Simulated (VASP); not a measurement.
Mo2C: single point with PBE

The system is Mo2C.

```
Mo C
1.0
     3.01631    0.00000    0.00000
    -1.50815    2.61222    0.00000
     0.00000    0.00000    4.76190
Mo C
2 1
Cartesian
  0.0000 1.7415 1.1895
  1.5082 0.8707 3.5724
  0.0000 0.0000 2.3809
```

The cell comes from a database or a generator and needn't be the stable form of this composition.

```
Program                : VASP 6.6.1
Task                   : single point
Functional             : PBE
Potentials or basis    : VASP PAW PBE potentials, release 64 (Mo_sv, C)
Cutoff                 : 520 eV
k mesh                 : 9 × 9 × 5
Occupations            : fermi-dirac, width 0.1 eV
Spin                   : no spin polarisation
Dipole correction      : no
Further INCAR settings : ALGO = Normal; EDIFF = 1e-06; NBANDS = 23
```

| Property | Result |
| --- | --- |
| Pressure | 2.4 GPa |
| Largest force | 0.066 eV/Å |
| Band gap on the k mesh | none (metal or under the smearing width) |

Forces on the atoms (eV/Å):
```
Mo   0.000  0.000 -0.066
Mo   0.000  0.000  0.066
C    0.000  0.000  0.000
```

Stress tensor (GPa, compression positive):
```
 5.55  0.00  0.00
 0.00  5.55  0.00
 0.00  0.00 -3.76
```

Levels at points of the mesh, in eV from the Fermi level:
```tsv
k point	band 13	band 14	band 15	band 16	band 17	band 18	band 19	band 20
(0.00, 0.00, 0.00)	-2.66	-1.59	-1.24	-1.24	-0.81	-0.81	0.56	0.56
```

Run time: 13 s on 1 thread of Intel(R) Xeon(R) 6975P-C (Granite Rapids) (shared host), peak memory 0.18 GiB.
